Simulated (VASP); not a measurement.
# NiI2: input slips in a phonon run and what they do

Some phonon runs on NiI2 get a fault in the input on purpose. Which of them show, and how? The starting structure is a cell with measured lattice constants from the literature and the atomic positions of a computed structure of the Materials Project.

Method: Kohn-Sham DFT with plane waves and PAW; LDA+U (Ni d 6.2 eV), in VASP 6.6.1.

### Step 1. Set-up

The structure is trigonal, space group R-3m (No. 166). The conventional cell has a = 3.928 Å, b = 3.928 Å, c = 19.808 Å, α = 90.00°, β = 90.00°, γ = 120.00°. Nearest to I lie 3 Ni at 2.69 Å. Nearest to Ni lie 6 I at 2.69 Å. Farther neighbours and most contacts between anions are not listed.

As a file:

```cif
data_structure
_symmetry_space_group_name_H-M 'P 1'
_symmetry_Int_Tables_number 1
_cell_length_a 3.9280
_cell_length_b 3.9280
_cell_length_c 6.9814
_cell_angle_alpha 90.000
_cell_angle_beta 106.339
_cell_angle_gamma 120.000
_cell_volume 88.23
loop_
_atom_site_label
_atom_site_type_symbol
_atom_site_fract_x
_atom_site_fract_y
_atom_site_fract_z
_atom_site_occupancy
I1 I 0.47908 0.73954 0.21862 1
I2 I 0.52092 0.26046 0.78138 1
Ni3 Ni 0.00000 0.00000 0.00000 1
```

### Step 2. Reference modes

The cell comes from a relaxation at this level, not shown (82.20 Å³).

Contents of INCAR:

```
SYSTEM = NiI2
PREC = Accurate
ENCUT = 450
EDIFF = 1E-08
NELM = 100
ISMEAR = 0
SIGMA = 0.03
LREAL = .FALSE.
ALGO = Normal
GGA = CA
NBANDS = 20
ISPIN = 2
MAGMOM = 0 0 1
LDAU = .TRUE.
LDAUTYPE = 2
LDAUL = -1 2
LDAUU = 0 6.2
LDAUJ = 0 0
LDAUPRINT = 1
LASPH = .TRUE.
LMAXMIX = 4
LORBIT = 11
LWAVE = .FALSE.
LCHARG = .FALSE.
KPAR = 8
IBRION = 6
NFREE = 2
POTIM = 0.015
NSW = 1
ISIF = 2
```

Contents of POSCAR:

```
NiI2
1.0
   -3.8331967669      0.0000000000      0.0000000000
    1.9165983834     -3.3196457779      0.0000000000
    1.9165983834      1.1065485926      6.4595603370
I Ni
2 1
Direct
    0.4887815199      0.7443907600      0.2331722798
    0.5112184801      0.2556092400      0.7668277202
    0.0000000000      0.0000000000      0.0000000000
```

Contents of KPOINTS:

```
Automatic mesh
0
Gamma
10 10 10
0 0 0
```

The projector-augmented-wave data sets are I and Ni (LDA family, release 64).

Started as:

```bash
> mpirun -np 8 vasp_std
```

What it wrote:

```text
[banner, memory and clock lines left out]
running    8 mpi-ranks, on    1 nodes
 distrk:  each k-point on    1 cores,    8 groups
 distr:  one band on    1 cores,    1 groups

 POSCAR found type information on POSCAR I Ni
 POSCAR found :  2 types and       3 ions
|                                                                             |
|           W    W    AA    RRRRR   N    N  II  N    N   GGGG   !!!           |
|           W    W   A  A   R    R  NN   N  II  NN   N  G    G  !!!           |
|           W    W  A    A  R    R  N N  N  II  N N  N  G       !!!           |
|           W WW W  AAAAAA  RRRRR   N  N N  II  N  N N  G  GGG   !            |
|           WW  WW  A    A  R   R   N   NN  II  N   NN  G    G                |
|           W    W  A    A  R    R  N    N  II  N    N   GGGG   !!!           |
|                                                                             |
|     For optimal performance we recommend to set                             |
|       NCORE = 2 up to number-of-cores-per-socket                            |
|     NCORE specifies how many cores store one orbital (NPAR=cpu/NCORE).      |
|     This setting can greatly improve the performance of VASP for DFT.       |
|     The default, NCORE=1 might be grossly inefficient on modern             |
|     multi-core architectures or massively parallel machines. Do your        |
|     Unfortunately you need to use the default for GW and RPA                |
|     calculations (for HF NCORE is supported but not extensively tested      |
|     yet).                                                                   |
|                                                                             |

 LDA part: xc-table for (Slater(with rela. corr.)+CA(PZ))
 , standard interpolation
 POSCAR, INCAR and KPOINTS ok, starting setup
 FFT: planning ... GRIDC
 FFT: planning ... GRID_SOFT
 FFT: planning ... GRID
 WAVECAR not read
 entering main loop
       N       E                     dE             d eps       ncg     rms          rms(c)
DAV:   1     0.138916460170E+03    0.13892E+03   -0.89090E+03  9280   0.954E+02
DAV:   2     0.446993973089E+01   -0.13445E+03   -0.12902E+03 10064   0.219E+02
DAV:   3    -0.697759103982E+01   -0.11448E+02   -0.11263E+02 11188   0.758E+01
DAV:   4    -0.726699393130E+01   -0.28940E+00   -0.28904E+00 12560   0.117E+01
DAV:   5    -0.727129101319E+01   -0.42971E-02   -0.42969E-02 11396   0.136E+00    0.977E+00
DAV:   6    -0.795864460609E+01   -0.68735E+00   -0.25396E+00 11408   0.292E+01    0.681E+00
DAV:   7    -0.816481228518E+01   -0.20617E+00   -0.10813E+00 11328   0.260E+01    0.512E+00
DAV:   8    -0.825423725279E+01   -0.89425E-01   -0.35910E-01 10356   0.809E+00    0.239E+00
DAV:   9    -0.828306241462E+01   -0.28825E-01   -0.62059E-02 12784   0.194E+00    0.126E+00
DAV:  10    -0.829064300494E+01   -0.75806E-02   -0.22868E-02 11652   0.439E+00    0.255E-01
DAV:  11    -0.829217145191E+01   -0.15284E-02   -0.72217E-03 11376   0.859E-01    0.147E-01
DAV:  12    -0.829246277257E+01   -0.29132E-03   -0.20757E-03 11940   0.458E-01    0.131E-01
DAV:  13    -0.829251004158E+01   -0.47269E-04   -0.34984E-04 11636   0.494E-01    0.449E-02
DAV:  14    -0.829255692199E+01   -0.46880E-04   -0.11356E-04 13436   0.153E-01    0.186E-02
DAV:  15    -0.829256652588E+01   -0.96039E-05   -0.31923E-05 12184   0.502E-02    0.981E-03
DAV:  16    -0.829256935517E+01   -0.28293E-05   -0.38207E-06 12824   0.371E-02    0.661E-03
DAV:  17    -0.829257080516E+01   -0.14500E-05   -0.24816E-06 13344   0.204E-02    0.517E-03
DAV:  18    -0.829257120232E+01   -0.39716E-06   -0.73675E-07 12552   0.168E-02    0.302E-03
DAV:  19    -0.829257153148E+01   -0.32916E-06   -0.44318E-07 12708   0.115E-02    0.151E-03
DAV:  20    -0.829257162134E+01   -0.89860E-07   -0.37086E-07 12824   0.856E-03    0.950E-04
DAV:  21    -0.829257162780E+01   -0.64549E-08   -0.45650E-08  8920   0.320E-03
   1 F= -.82925716E+01 E0= -.82925716E+01  d E =-.570118E-14  mag=     2.0000
[... from here on, the cycles between the ionic steps are left out ...]
   2 F= -.82922871E+01 E0= -.82922871E+01  d E =-.685086E-14  mag=     2.0000
   3 F= -.82922869E+01 E0= -.82922869E+01  d E =-.685043E-14  mag=     2.0000
   4 F= -.82919593E+01 E0= -.82919593E+01  d E =-.108685E-14  mag=     2.0000
   5 F= -.82919650E+01 E0= -.82919650E+01  d E =-.371809E-13  mag=     2.0000
   6 F= -.82920387E+01 E0= -.82920387E+01  d E =-.583472E-14  mag=     2.0000
   7 F= -.82920387E+01 E0= -.82920387E+01  d E =-.583539E-14  mag=     2.0000
   8 F= -.82918602E+01 E0= -.82918602E+01  d E =-.822634E-14  mag=     2.0000
 Finite differences progress:
  Degree of freedom:   4/  4
  Displacement:        1/  2
  Total:               7/  8
 bond charge predicted
       N       E                     dE             d eps       ncg     rms          rms(c)
DAV:   1    -0.828232592954E+01    0.95342E-02   -0.43409E+00  9544   0.116E+01    0.102E+00
DAV:   2    -0.829026680774E+01   -0.79409E-02   -0.31506E-02 10872   0.137E+00    0.523E-01
DAV:   3    -0.829184566347E+01   -0.15789E-02   -0.12617E-03 10892   0.339E-01    0.195E-01
DAV:   4    -0.829184450862E+01    0.11549E-05   -0.19379E-04 11296   0.200E-01    0.101E-01
DAV:   5    -0.829185889872E+01   -0.14390E-04   -0.79396E-05 11228   0.766E-02    0.350E-02
DAV:   6    -0.829186019876E+01   -0.13000E-05   -0.16678E-05 11432   0.731E-02    0.124E-02
DAV:   7    -0.829186026654E+01   -0.67784E-07   -0.53871E-06 10576   0.499E-02    0.796E-03
DAV:   8    -0.829186018737E+01    0.79170E-07   -0.71047E-07 11096   0.587E-03    0.474E-03
DAV:   9    -0.829186017816E+01    0.92109E-08   -0.32101E-07 11516   0.699E-03    0.119E-03
DAV:  10    -0.829186017408E+01    0.40816E-08   -0.78625E-08 10760   0.382E-03
   9 F= -.82918602E+01 E0= -.82918602E+01  d E =-.821952E-14  mag=     2.0000
 Finite differences progress:
  Degree of freedom:   4/  4
  Displacement:        2/  2
  Total:               8/  8
```

It took 8.8 min on 8 MPI ranks of Intel Xeon Platinum 8259CL at 2.50GHz (Skylake/Cascade Lake), shared host; peak memory 13 GiB.

Lines that name or quote the potential files are left out of all logs, and their timing lines are given in words.

OUTCAR, selected parts (step 2):

```text
ion  position               nearest neighbor table
   1  0.489  0.744  0.233-   3 2.68   3 2.68   3 2.68
   2  0.511  0.256  0.767-   3 2.68   3 2.68   3 2.68
   3  0.000  0.000  0.000-   1 2.68   2 2.68   2 2.68   1 2.68   2 2.68   1 2.68

  LATTYP: Found a trigonal (rhomboedric) cell.
 ALAT       =     6.8281563323
 COS(alpha) =     0.8424257245

 Subroutine GETGRP returns: Found 12 space group operations
 (whereof 12 operations were pure point group operations)

The static configuration has the point symmetry D_3d.

 Found    116 irreducible k-points:

   k-points           NKPTS =    116   k-points in BZ     NKDIM =    116   number of bands    NBANDS=     20

   dimension x,y,z NGX =    28 NGY =   28 NGZ =   48
   dimension x,y,z NGXF=    56 NGYF=   56 NGZF=   96

   ENCUT  =  450.0 eV  33.07 Ry    5.75 a.u.   6.63  6.63 11.81*2*pi/ulx,y,z

   NELECT =      24.0000    total number of electrons

 k-points in reciprocal lattice and weights: Automatic mesh
   0.00000000  0.00000000  0.00000000       0.001
   0.10000000 -0.00000000 -0.00000000       0.006
   0.20000000 -0.00000000 -0.00000000       0.006
   0.30000000 -0.00000000 -0.00000000       0.006
   0.40000000  0.00000000  0.00000000       0.006
   0.50000000 -0.00000000  0.00000000       0.003
   0.00000000  0.10000000  0.00000000       0.006
   0.10000000  0.10000000 -0.00000000       0.012
   0.20000000  0.10000000 -0.00000000       0.012
[...]
0.10000000  0.10000000  0.40000000       0.006
   0.00000000  0.00000000  0.50000000       0.001

atom =   3  type =  2  l = 2

 onsite density matrix

spin component  1

  0.9770 -0.0000 -0.0000  0.0171 -0.0000
 -0.0000  0.9899 -0.0000  0.0000  0.0171
 -0.0000 -0.0000  0.9660 -0.0000  0.0000
  0.0171  0.0000 -0.0000  0.9899 -0.0000
 -0.0000  0.0171  0.0000 -0.0000  0.9770

spin component  2

  0.7492 -0.0000 -0.0000 -0.3084  0.0000
 -0.0000  0.5078 -0.0000  0.0000 -0.3084
 -0.0000 -0.0000  0.9604 -0.0000  0.0000
 -0.3084  0.0000 -0.0000  0.5078 -0.0000
  0.0000 -0.3084  0.0000 -0.0000  0.7492

 occupancies and eigenvectors

  o =  0.2973  v =  0.0000  0.0000  0.0000  0.0000  0.0000  0.5636 -0.0163  0.0000  0.8258 -0.0112      0.0000  0.0000  0.0000  0.0000  0.0000  0.0000  0.0000  0.0000  0.0000  0.0000
  o =  0.2973  v =  0.0000  0.0000  0.0000  0.0000  0.0000 -0.0112 -0.8258  0.0000 -0.0163 -0.5636      0.0000  0.0000  0.0000  0.0000  0.0000  0.0000  0.0000  0.0000  0.0000  0.0000
  o =  0.9597  v =  0.0000  0.0000  0.0000  0.0000  0.0000  0.6033  0.3850  0.0000 -0.4117 -0.5641      0.0000  0.0000  0.0000  0.0000  0.0000  0.0000  0.0000  0.0000  0.0000  0.0000
  o =  0.9597  v =  0.0000  0.0000  0.0000  0.0000  0.0000  0.5641 -0.4117 -0.0000 -0.3850  0.6033      0.0000  0.0000  0.0000  0.0000  0.0000  0.0000  0.0000  0.0000  0.0000  0.0000
  o =  0.9604  v =  0.0000  0.0000  0.0000  0.0000  0.0000 -0.0000 -0.0000  1.0000  0.0000  0.0000      0.0000  0.0000  0.0000  0.0000  0.0000  0.0000  0.0000  0.0000  0.0000  0.0000
  o =  0.9652  v = -0.6022 -0.3874 -0.0000  0.4163  0.5604  0.0000  0.0000  0.0000  0.0000  0.0000      0.0000  0.0000  0.0000  0.0000  0.0000  0.0000  0.0000  0.0000  0.0000  0.0000
  o =  0.9652  v =  0.5604 -0.4163 -0.0000 -0.3874  0.6022  0.0000  0.0000  0.0000  0.0000  0.0000      0.0000  0.0000  0.0000  0.0000  0.0000  0.0000  0.0000  0.0000  0.0000  0.0000
  o =  0.9660  v =  0.0000  0.0000 -1.0000 -0.0000 -0.0000  0.0000  0.0000  0.0000  0.0000  0.0000      0.0000  0.0000  0.0000  0.0000  0.0000  0.0000  0.0000  0.0000  0.0000  0.0000
  o =  1.0017  v = -0.5686  0.0131  0.0000 -0.8225  0.0090  0.0000  0.0000  0.0000  0.0000  0.0000      0.0000  0.0000  0.0000  0.0000  0.0000  0.0000  0.0000  0.0000  0.0000  0.0000
  o =  1.0017  v =  0.0090  0.8225  0.0000  0.0131  0.5686  0.0000  0.0000  0.0000  0.0000  0.0000      0.0000  0.0000  0.0000  0.0000  0.0000  0.0000  0.0000  0.0000  0.0000  0.0000

 average (electrostatic) potential at core
       1 -91.0531       2 -91.0900       3 -86.2430

 E-fermi :   5.2535

 spin component 1
 k-point     1 :       0.0000    0.0000    0.0000
  band No.  band energies     occupation
    ...
      9       4.7095      1.00000
     10       4.7425      1.00000
     11       4.7425      1.00000
     12       4.9358      1.00000
     13       4.9358      1.00000
     14       9.1821      0.00000
     15       9.6617      0.00000
     16      11.5243      0.00000
     17      11.5243      0.00000
     18      12.9485      0.00000
    ...

 k-point     2 :       0.1000   -0.0000   -0.0000
  band No.  band energies     occupation
    ...
      9       3.9805      1.00000
     10       4.4247      1.00000
     11       4.4444      1.00000
     12       4.7380      1.00000
     13       4.9961      1.00000
     14       9.7390      0.00000
     15      10.1825      0.00000
     16      11.0631      0.00000
     17      11.8800      0.00000
     18      13.0245      0.00000
    ...

 k-point     3 :       0.2000   -0.0000   -0.0000
  band No.  band energies     occupation
    ...
      9       2.6536      1.00000
     10       3.4155      1.00000
     11       3.9085      1.00000
     12       4.7397      1.00000
     13       4.9737      1.00000
     14       9.5112      0.00000
     15      10.4950      0.00000
     16      11.7858      0.00000
     17      12.5746      0.00000
     18      13.0378      0.00000
    ...

 k-point     4 :       0.3000   -0.0000   -0.0000
  band No.  band energies     occupation
    ...
      9       1.5728      1.00000
     10       2.6650      1.00000
     11       3.3698      1.00000
     12       4.7590      1.00000
     13       4.9077      1.00000
     14       8.6473      0.00000
     15      10.2505      0.00000
     16      11.5229      0.00000
     17      12.5034      0.00000
     18      12.5555      0.00000
    ...

 k-point     5 :       0.4000    0.0000    0.0000
  band No.  band energies     occupation
    ...
      9       0.8885      1.00000
     10       2.7001      1.00000
     11       2.9778      1.00000
     12       4.7806      1.00000
     13       4.8530      1.00000
     14       7.8959      0.00000
     15       9.9514      0.00000
     16      10.4915      0.00000
     17      11.9389      0.00000
     18      12.2198      0.00000
    ...

 k-point     6 :       0.5000   -0.0000    0.0000
  band No.  band energies     occupation
    ...
      9       0.6798      1.00000
     10       2.8335      1.00000
     11       2.8852      1.00000
     12       4.7895      1.00000
     13       4.8328      1.00000
     14       7.5445      0.00000
     15       9.8696      0.00000
     16      10.0740      0.00000
     17      11.7444      0.00000
     18      12.0805      0.00000
    ...

  Total        0.0020230      0.0020230     -0.0064577      0.0000000      0.0000000      0.0000000
  in kB        0.0394326      0.0394326     -0.1258738      0.0000000      0.0000000      0.0000000
  external PRESSURE =      -0.0156695 kB  Pullay stress =       0.0000000 kB

  energy-cutoff  :      450.00
  volume of cell :       82.20
      direct lattice vectors                 reciprocal lattice vectors
    -3.833196767  0.000000000  0.000000000    -0.260878859 -0.150618480  0.103206199
     1.916598383 -3.319645778  0.000000000     0.000000000 -0.301236959  0.051603099
     1.916598383  1.106548593  6.459560337     0.000000000  0.000000000  0.154809298

 POSITION                                       TOTAL-FORCE (eV/Angst)
 -----------------------------------------------------------------------------------
     -0.00000     -2.21310      1.50619         0.000000      0.000000     -0.047270
     -0.00000      0.00000      4.95337         0.000000      0.000000     -0.047513
     -0.00000      0.00000     -0.01500        -0.000000     -0.000000      0.094783
 -----------------------------------------------------------------------------------
    total drift:                               -0.000013     -0.000009      0.000127

  FREE ENERGIE OF THE ION-ELECTRON SYSTEM (eV)
  ---------------------------------------------------
  free  energy   TOTEN  =        -8.2918601741 eV

  energy  without entropy=       -8.2918601741  energy(sigma->0) =       -8.29186017

 Eigenvectors and eigenvalues of the dynamical matrix
 ----------------------------------------------------

   1 f  =    5.691425 THz    35.760277 2PiTHz  189.845496 cm-1    23.537831 meV
             X         Y         Z           dx          dy          dz
     -0.000000 -2.213097  1.506190     0.000000    0.000000   -0.306308
     -0.000000  0.000000  4.953370     0.000000    0.000000   -0.306308
      0.000000  0.000000  0.000000    -0.000000   -0.000000    0.901305

   2 f  =    4.929344 THz    30.971982 2PiTHz  164.425221 cm-1    20.386120 meV
             X         Y         Z           dx          dy          dz
     -0.000000 -2.213097  1.506190    -0.104116   -0.288399   -0.000000
     -0.000000  0.000000  4.953370    -0.104116   -0.288399   -0.000000
      0.000000  0.000000  0.000000     0.305979    0.847554    0.000000

   3 f  =    4.929344 THz    30.971982 2PiTHz  164.425221 cm-1    20.386120 meV
             X         Y         Z           dx          dy          dz
     -0.000000 -2.213097  1.506190    -0.288399    0.104116   -0.000000
     -0.000000  0.000000  4.953370    -0.288399    0.104116   -0.000000
      0.000000  0.000000  0.000000     0.847554   -0.305979    0.000000

   4 f  =    3.845653 THz    24.162950 2PiTHz  128.277176 cm-1    15.904336 meV
             X         Y         Z           dx          dy          dz
     -0.000000 -2.213097  1.506190    -0.000000   -0.000000    0.707107
     -0.000000  0.000000  4.953370     0.000000    0.000000   -0.707107
      0.000000  0.000000  0.000000     0.000000   -0.000000   -0.000000

   5 f  =    2.274019 THz    14.288080 2PiTHz   75.853093 cm-1     9.404581 meV
             X         Y         Z           dx          dy          dz
     -0.000000 -2.213097  1.506190    -0.240111   -0.665091   -0.000000
     -0.000000  0.000000  4.953370     0.240111    0.665091    0.000000
      0.000000  0.000000  0.000000    -0.000000    0.000000   -0.000000

   6 f  =    2.274019 THz    14.288080 2PiTHz   75.853093 cm-1     9.404581 meV
             X         Y         Z           dx          dy          dz
     -0.000000 -2.213097  1.506190     0.665091   -0.240111    0.000000
     -0.000000  0.000000  4.953370    -0.665091    0.240111   -0.000000
      0.000000  0.000000  0.000000     0.000000    0.000000   -0.000000

   7 f/i=    0.001163 THz     0.007308 2PiTHz    0.038794 cm-1     0.004810 meV
             X         Y         Z           dx          dy          dz
     -0.000000 -2.213097  1.506190    -0.000000    0.000000   -0.637319
     -0.000000  0.000000  4.953370    -0.000000    0.000000   -0.637319
      0.000000  0.000000  0.000000    -0.000000    0.000000   -0.433185

   8 f/i=    0.001385 THz     0.008703 2PiTHz    0.046204 cm-1     0.005729 meV
             X         Y         Z           dx          dy          dz
     -0.000000 -2.213097  1.506190    -0.025004    0.636679    0.000000
     -0.000000  0.000000  4.953370    -0.025004    0.636679    0.000000
      0.000000  0.000000  0.000000    -0.017016    0.433289    0.000000

   9 f/i=    0.001385 THz     0.008703 2PiTHz    0.046204 cm-1     0.005729 meV
             X         Y         Z           dx          dy          dz
     -0.000000 -2.213097  1.506190    -0.636679   -0.025004   -0.000000
     -0.000000  0.000000  4.953370    -0.636679   -0.025004   -0.000000
      0.000000  0.000000  0.000000    -0.433289   -0.017016   -0.000000

 ELASTIC MODULI CONTR FROM IONIC RELAXATION (kBar)
 Direction    XX          YY          ZZ          XY          YZ          ZX
 --------------------------------------------------------------------------------
 XX         -77.2683    -68.6625   -181.8568     -0.0000    -28.2129      0.0000
 YY         -68.6625    -77.2683   -181.8568     -0.0000     28.2129      0.0000
 ZZ        -181.8568   -181.8568   -453.2548     -0.0000      0.0000      0.0000
 XY          -0.0000     -0.0000     -0.0000     -4.3029      0.0000    -28.2107
 YZ         -28.2129     28.2129      0.0000      0.0000   -184.9849     -0.0000
 ZX           0.0000      0.0000      0.0000    -28.2107     -0.0000   -184.9561
 --------------------------------------------------------------------------------

 total charge
# of ion       s       p       d       tot
------------------------------------------
    1        1.517   2.775   0.030   4.322
    2        1.517   2.775   0.030   4.322
    3        0.366   0.379   8.349   9.094
--------------------------------------------------
tot          3.401   5.929   8.409  17.739

 magnetization (x)
# of ion       s       p       d       tot
------------------------------------------
    1        0.010   0.176   0.002   0.187
    2        0.010   0.176   0.002   0.187
    3        0.003   0.003   1.425   1.431
--------------------------------------------------
tot          0.022   0.355   1.428   1.806

[... 6 further parts left out ...]
```

The last energy, forces, stress and levels in OUTCAR belong to the last displaced cell, not to the cell of POSCAR.

Reference: the zone-centre modes are A2u 189.8, Eu 164.4, A1g 128.3, Eg 75.9 cm⁻¹.

(Continued in part 2 of 2.)

[Lines on the potential files, build, host, timing and source positions are cut from VASP's logs without a mark.]

[Logs are printed without paths, hosts, clocks, repeated set-up lines and the standing remarks that a program may print on its own settings, such as how far it seeks lower states.]

[Hosts, paths, dates, database ids (printed as entryN), source tags and the programs' standing remarks are cut or masked in the printed files.]
